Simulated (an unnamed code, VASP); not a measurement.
# Li16S7 (V_S): VASP beside the unnamed code, part 2 of 2

Wanted: the spread between two codes on one cell, functional and k mesh. The cell is taken from a series of runs on this material, whose earlier steps may have relaxed, scaled, displaced or heated it; both programs get it as it stands.

VASP 6.6.1 and the unnamed code.

So far. Step 2 (VASP: single point, PBE0 form with 25.4 % exact …): The run ends at a pressure of 0.28 GPa, with forces up to 0.018 eV/Å.

In doubt: a hybrid run on one k-point, which bears on gaps, levels and energies.

## Step 3: unnamed code: single point, PBE0 form with 25.4 % exact exchange

Level of this step: the unnamed code beside VASP: Kohn-Sham DFT, plane waves, PBE0 form with 25.4 % exact exchange (unnamed code).

The unnamed code runs on its default PAW (the set named soft_2) files.

The same cell, functional, mesh and smearing now go to the unnamed code.

Input file input.yaml:

```yaml
crystal:
  checkpoint: "../q0.relax.run"
  host: checkpoint
basis:
  ecutwfc: 420
  xc_grid: 2
hamiltonian:
  xc: { preset: pbe0, exx: 0.254 }
kpoints:
  mp_grid: { grid: [1, 1, 1] }
scf:
  occupations: { method: fermi_dirac, width: 0.01 }
  max_iter: 100
output:
  forces: true
  charged_corrections:
    epsilon: 3.94
    static_epsilon: 7.77
    defect_position: [0.5, 0.5, 0.5]
  eigenvalues: true
  eigenstates: { localisation: true }
  populations: true
checkpoint:
  read: "../q0.relax.run"
  write: "../q0.hyb.run"
  compress: false
  write_wavefunctions: false
  write_every: 100000
```

On the command line:

```bash
> dft run input.yaml --threads 4 --pin off --max-ram 9420MiB --backend cpu --events-out ev --progress --plain --runs-dir out
```

Numbers of over 12 decimals in the logs are rounded to 6 here.

The log of the run:

```text
Warning: checkpoint.read: hamiltonian.xc differs: saved pbe, current {"exchange":"pbe","correlation":"pbe","exx":{"coeff":0.254,"omega":null}}; the SCF iterates under this deck's functional from the saved state
crystal.checkpoint: the structure is that of <dir>, a `relax` run, at its step 4: its result, under pbe at a charge of 0 e; 23 atoms read, 0 with a starting moment; this deck's functional is {"exchange":"pbe","correlation":"pbe","exx":{"coeff":0.254,"omega":null}}; crystal.structure_sha256 for this input is
Engine: dft, aarch64-unknown-linux-gnu
Pseudopotentials: kind: paw
Pseudopotential: Li, paw, valence charge 3, recommended cutoff 420 eV (normal), Li.paw
Pseudopotential: S, paw, valence charge 6, recommended cutoff 420 eV (normal), S.paw
Functional definition: unnamed
  parameter a_1 = 0.254
  exchange = (1 - a_1)*pbe_x + a_1*exact_x
  correlation = pbe_c
Crystal: 23 atoms, lattice volume = 371.435 Å³
Basis set: ecut = 420 eV, 7343 PW (Γ), exchange–correlation on 108×108×108 points (8 copies of the dense FFT grid, shifted against one another)
Bands: 68, of which v1, the nominal top of the filled ones, is band 45 counted from 1 (44 counted from 0)
Symmetry: 1 space group operations
Space group: P1 (ITA 1), of the structure as read, at distance tolerance 7.2e-5 Å
k-points: 1
Non-local potential: Li, projectors of the file, l = 0: 3, l = 1: 2, l = 2: 1
Non-local potential: S, projectors of the file, l = 0: 2, l = 1: 2, l = 2: 2
PAW form: soft (Blöchl's): semilocal exchange-correlation on the pseudo side does not see the compensation charge
PAW frozen core: S, regenerated for the run's functional, and the local potential with it (the file was generated under x = pbe(κ = 0.804, μ = 0.219515), c = pbe(β = 0.066725))
PAW one-centre angular grid: Li, 110 points (default); XC on 64 Gauss nodes
PAW one-centre angular grid: S, 110 points (default); XC on 64 Gauss nodes
Initial density: read from a saved state, or passed on in memory by an earlier SCF of this step, an earlier step, the calling program or the single point that the run made first
Initial wavefunctions: pseudopotential atomic-orbital guess
Functional: x = pbe(κ = 0.804, μ = 0.219515), c = pbe(β = 0.066725), warm-up for x = 0.746 pbe(κ = 0.804, μ = 0.219515) + 0.254 exact, c = pbe(β = 0.066725)
iter 1 solved again at ethr=1.01e-6 eV; its pass at ethr=1.00e-1 eV (dr2=9.08e-4 eV) is discarded
SCF iter   1: F=—  HF=-9615.158463 eV  |F-HF|=—  |Δ(HF+E_count)|=         —  Δρ=4.21e-4  dr2=9.13e-4  ethr=1.01e-6  ⟨swp⟩=14.0  Hψ=757  notcnv=0  reapply=1
preconditioner: auto → none  [insulator: Δε(μ)=2.020 eV  Ē_g=9.503 eV  σ=0.010 eV  W_gap=1.00  n_scr=58 (ndim 8)  ℏωp=14.7 eV  f_vac=0.000  D(μ)=0.00/eV (n_scr^D=0)]
iter 2 solved again at ethr=2.75e-8 eV; its pass at ethr=1.01e-6 eV (dr2=2.48e-5 eV) is discarded
SCF iter   2: F=-9615.158109 eV  HF=-9615.158124 eV  |F-HF|=1.49e-5  |Δ(HF+E_count)|=   3.39e-4  Δρ=6.38e-5  dr2=2.40e-5  ethr=2.75e-8  ⟨swp⟩=3.0  Hψ=266  notcnv=0
SCF 1 stopped early in 2 iterations: F = -9615.158109 eV  dr2 = 2.40e-5
  greatest PAW one-centre occupation: 1.000 electrons in one spin orbital (limit 2), on the Li atom at site 22 (counted from 0), in its partial waves of l = 0
Initial density: handed on by an earlier stage of this run
Initial wavefunctions: those handed on with the density
Functional: x = 0.746 pbe(κ = 0.804, μ = 0.219515) + 0.254 exact, c = pbe(β = 0.066725)
Exchange kernel: α = 0.2540, full range, Wigner–Seitz truncation, v(0) = 1791.2957 eV·Å³, q-mesh 1×1×1, nearest image of the exchange supercell L = 8.07 Å, pair-density grid 27×27×27, without the augmentation charges, whose exchange is taken in its separable form (sized by the pseudopotential files, 45×45×45 at the most)
Frozen-core exchange: fock
SCF iter   1: F=—  HF=-9623.631345 eV  |F-HF|=—  |Δ(HF+E_count)|=         —  Δρ=2.31e-3  dr2=1.13e-2  ethr=2.67e-7  ⟨swp⟩=10.0  Hψ=391  notcnv=0
preconditioner: auto → none  [insulator: Δε(μ)=3.328 eV  Ē_g=11.817 eV  σ=0.010 eV  W_gap=1.00  n_scr=58 (ndim 8)  ℏωp=14.7 eV  f_vac=0.000  D(μ)=0.00/eV (n_scr^D=0)]
SCF iter   2: F=—  HF=-9623.626594 eV  |F-HF|=—  |Δ(HF+E_count)|=   4.75e-3  Δρ=1.06e-3  dr2=3.29e-3  ethr=2.67e-7  ⟨swp⟩=4.0  Hψ=183  notcnv=0
SCF iter   3: F=—  HF=-9623.625504 eV  |F-HF|=—  |Δ(HF+E_count)|=   1.09e-3  Δρ=5.36e-5  dr2=1.63e-3  ethr=2.67e-7  ⟨swp⟩=4.0  Hψ=173  notcnv=0
SCF iter   4: F=—  HF=-9623.641568 eV  |F-HF|=—  |Δ(HF+E_count)|=   1.61e-2  Δρ=2.47e-4  dr2=3.32e-4  ethr=1.82e-8  ⟨swp⟩=5.0  Hψ=247  notcnv=0
SCF iter   5: F=—  HF=-9623.641468 eV  |F-HF|=—  |Δ(HF+E_count)|=   9.93e-5  Δρ=4.39e-5  dr2=6.03e-5  ethr=1.82e-8  ⟨swp⟩=4.0  Hψ=185  notcnv=0
SCF iter   6: F=—  HF=-9623.641795 eV  |F-HF|=—  |Δ(HF+E_count)|=   3.26e-4  Δρ=4.53e-5  dr2=2.30e-5  ethr=5.36e-9  ⟨swp⟩=5.0  Hψ=207  notcnv=0
SCF iter   7: F=-9623.641780 eV  HF=-9623.641789 eV  |F-HF|=8.46e-6  |Δ(HF+E_count)|=   6.09e-6  Δρ=5.32e-6  dr2=2.83e-6  ethr=5.36e-9  ⟨swp⟩=4.0  Hψ=147  notcnv=0
SCF 2 stopped early in 7 iterations: F = -9623.641780 eV  dr2 = 2.83e-6
  Residual-converged pass: ⟨swp⟩=3.0  Hψ=150  notcnv=0  max |occ|·‖R‖ = 6.2e-6 eV (tolerance 6.7e-6 eV)  dr2=2.83e-6  dr2_onsite=4.35e-9  max |Δocc| = 0.0e0
  greatest PAW one-centre occupation: 0.999 electrons in one spin orbital (limit 2), on the Li atom at site 0 (counted from 0), in its partial waves of l = 0
hybrid outer 1: dexx = +1.762e-2 eV, tail = 2.27e-5 eV
Exchange kernel: α = 0.2540, full range, Wigner–Seitz truncation, v(0) = 1791.2957 eV·Å³, q-mesh 1×1×1, nearest image of the exchange supercell L = 8.07 Å, pair-density grid 27×27×27, without the augmentation charges, whose exchange is taken in its separable form (sized by the pseudopotential files, 45×45×45 at the most)
Frozen-core exchange: fock
SCF iter   1: F=—  HF=-9623.641984 eV  |F-HF|=—  |Δ(HF+E_count)|=         —  Δρ=1.30e-5  dr2=2.02e-6  ethr=1.26e-7  ⟨swp⟩=5.0  Hψ=167  notcnv=0
preconditioner: auto → none  [insulator: Δε(μ)=3.342 eV  Ē_g=11.824 eV  σ=0.010 eV  W_gap=1.00  n_scr=58 (ndim 8)  ℏωp=14.7 eV  f_vac=0.000  D(μ)=0.00/eV (n_scr^D=0)]
SCF iter   2: F=—  HF=-9623.641984 eV  |F-HF|=—  |Δ(HF+E_count)|=   7.05e-8  Δρ=8.25e-6  dr2=4.78e-7  ethr=1.67e-9  ⟨swp⟩=4.0  Hψ=165  notcnv=0
SCF iter   3: F=—  HF=-9623.641985 eV  |F-HF|=—  |Δ(HF+E_count)|=   1.18e-6  Δρ=3.51e-6  dr2=1.78e-7  ethr=1.19e-10  ⟨swp⟩=4.0  Hψ=150  notcnv=0
SCF iter   4: F=—  HF=-9623.641985 eV  |F-HF|=—  |Δ(HF+E_count)|=   6.50e-8  Δρ=1.54e-6  dr2=2.54e-8  ethr=1.19e-10  ⟨swp⟩=6.0  Hψ=146  notcnv=0
SCF iter   5: F=-9623.641985 eV  HF=-9623.641985 eV  |F-HF|=4.40e-9  |Δ(HF+E_count)|=  4.22e-10  Δρ=1.16e-6  dr2=6.31e-9  ethr=2.59e-11  ⟨swp⟩=4.0  Hψ=154  notcnv=0
SCF 3 converged in 5 iterations: F = -9623.641985 eV  dr2 = 6.31e-9
  Residual-converged pass: ⟨swp⟩=3.0  Hψ=132  notcnv=0  max |occ|·‖R‖ = 1.3e-6 eV (tolerance 1.5e-6 eV)  dr2=6.36e-9  dr2_onsite=2.22e-10  max |Δocc| = 0.0e0
hybrid outer 2: dexx = +1.797e-6 eV, tail = 1.56e-8 eV, Δε = 6.29e-4 eV (about 1.96e-5 eV left of the loop's levels), ΔF = 9.43e-4 eV/Å (tail 2.41e-4)
WARN: the filled states extend beyond the cell (their overlap across the Brillouin zone is 0.318, against 0 in a metal and nearly 1 for localised states). With one k-point a hybrid's gap, moments and forces can then be wrong. Use a denser k-mesh, or a larger cell for a defect
hybrid SCF converged: 2 outer / 12 inner (+2 warm-up), last move |dexx| = 1.80e-6 eV, tail = 1.56e-8 eV
Stability not checked: this state was not tested for a lower state beside it, because the functional holds exact exchange (a hybrid, or Hartree-Fock), whose exchange loop this test does not read (fock_operator; see scf.lower_state_search)
Free energy (F): -9623.641985 eV
Frozen-core exchange: fock
Harris-Foulkes:  -9623.641985 eV  (|F-HF|=4.40e-9)
Internal energy: -9623.641985 eV  (E = F + TS)
E sigma→0 (E₀):  -9623.641985 eV
Fermi energy:    4.260297 eV
--- Per-component energies (eV) ---
  E_band       = -1672.493726
  E_kinetic    = 1120.392706
  E_local      = -3121.635647  (includes V_loc(G=0)·N_el)
  E_nonlocal   = -335.276925
  E_hartree    = 987.687821
  E_xc         = -663.135232
  E_vxc        = -655.282811  (∫ρ·V_xc dr)
  E_exx        = -305.494573  (= α·E_x^exact, valence–valence)
  E_paw        = -4443.099766  (= ΣΔE_a)
  E_vpaw       = -45.079220  (= ΣTr[D̂ρ^β])
  E_aug_tail   = 0.000290  (compensation charges beyond the density's cutoff)
  E_ewald      = -2862.458527
  E_core_change = -0.622132  (= ΣΔE_core)
  E_smearing   = -0.000000  (= −TS)
  E_closure    = 0.000002  (closes the sum)
  Σ components = -9623.641985   (vs F -9623.641985, Δ=0.00e0)
--- Forces (eV/Å), atoms counted from 1 ---
  atom   1  Li    -0.00169696    -0.00065047    -0.00097768
  atom   2  Li    -0.00430821    -0.00458111    -0.00401745
  atom   3  S     -0.00013648    -0.00017835    -0.00066595
  atom   4  Li     0.00138184     0.00150563    -0.00127567
  atom   5  Li     0.00410065     0.00400808    -0.00470142
  atom   6  S     -0.00054127    -0.00029314     0.00029206
  atom   7  Li     0.00200550    -0.00075954     0.00098785
  atom   8  Li     0.00501374    -0.00372072     0.00447151
  atom   9  S      0.00075450    -0.00040203     0.00087786
  atom  10  Li     0.00367252    -0.00513074    -0.00483732
  atom  11  Li     0.00106338    -0.00140564    -0.00110115
  atom  12  S      0.00062485     0.00092459    -0.00099269
  atom  13  Li    -0.00147204     0.00145027     0.00088523
  atom  14  Li    -0.00506304     0.00401298     0.00423724
  atom  15  S     -0.00011427    -0.00111515     0.00023070
  atom  16  Li    -0.00375582     0.00518498    -0.00468049
  atom  17  Li    -0.00166621     0.00167626    -0.00082241
  atom  18  S     -0.00030112     0.00065070     0.00032415
  atom  19  Li    -0.00422732    -0.00499637     0.00430615
  atom  20  Li    -0.00079267    -0.00103115     0.00157310
  atom  21  S     -0.00008457    -0.00034632    -0.00045256
  atom  22  Li     0.00440014     0.00408089     0.00496664
  atom  23  Li     0.00113371     0.00114760     0.00140521
  max |Σ_I F_I| component: 3.29e-5 eV/Å
--- Band table (eV) ---
  k-point 0: bands = [... 41 lower, 0.4980, 0.4980, 0.4981, 2.5899, 5.9307, 6.0394, 6.0397, 7.6153, ... 19 higher]
--- Löwdin populations: 23 sites ---
  site symbol       q [e]
     0     Li      2.4062
     1     Li      2.3240
     2      S      7.2295
     3     Li      2.4063
     4     Li      2.3240
     5      S      7.2176
     6     Li      2.4063
     7     Li      2.3240
     8      S      7.2176
     9     Li      2.3240
    10     Li      2.4064
    11      S      7.2176
    12     Li      2.4063
    13     Li      2.3240
    14      S      7.2176
    15     Li      2.3240
    16     Li      2.4064
    17      S      7.2176
    18     Li      2.3240
    19     Li      2.4063
    20      S      7.2176
    21     Li      2.3240
    22     Li      2.4064
  spilling = 0.018025 (of n_electrons = 90.000000)
```

It took 6.2 s on 4 threads of Arm Neoverse V1, shared host; peak memory 0.56 GiB.

## Step 4: Side by side

Known differences besides the potentials themselves: exact exchange at q = 0 is treated differently, which shows on coarse meshes; VASP keeps PBE cores, the unnamed code makes them for the functional; the cutoff is 420 eV in the unnamed code and 650 eV in VASP (PREC = Accurate, projectors in real space); VASP takes a coarser grid for exact exchange (PRECFOCK = Fast). Total energies have different zeros and are not compared.

Compared:

```tsv
quantity	unnamed code	VASP	difference
gap on the k mesh (eV)	3.341	3.542	-0.202
```

The largest component of a force difference here is 10 meV/Å. A gap on the mesh is an upper bound, since the band edges may lie between its points.

## Step 5: What came out

```
difference in gap on the k mesh (single point, PBE0 form with 25.4 % exact exchange) : -0.20 eV
```

**Reading.** The difference in gap on the k mesh is -0.20 eV (single point, PBE0 form with 25.4 % exact exchange), beyond the 0.08 eV picked in this series as the mark of a large difference. What causes the difference of the single point, PBE0 form with 25.4 % exact exchange pair stays open here. Such differences can come from data sets, numerical settings and the points named under the comparisons, not from the functional's error against experiment.

[Lines on the potential files, build, host, timing and source positions are cut from VASP's logs without a mark.]

[Logs are printed without paths, hosts, clocks, repeated set-up lines and the standing remarks that a program may print on its own settings, such as how far it seeks lower states.]

[Hosts, paths, dates, database ids (printed as entryN), source tags and the programs' standing remarks are cut or masked in the printed files.]

[VASP runs that did not converge can be left out without a line of their own.]
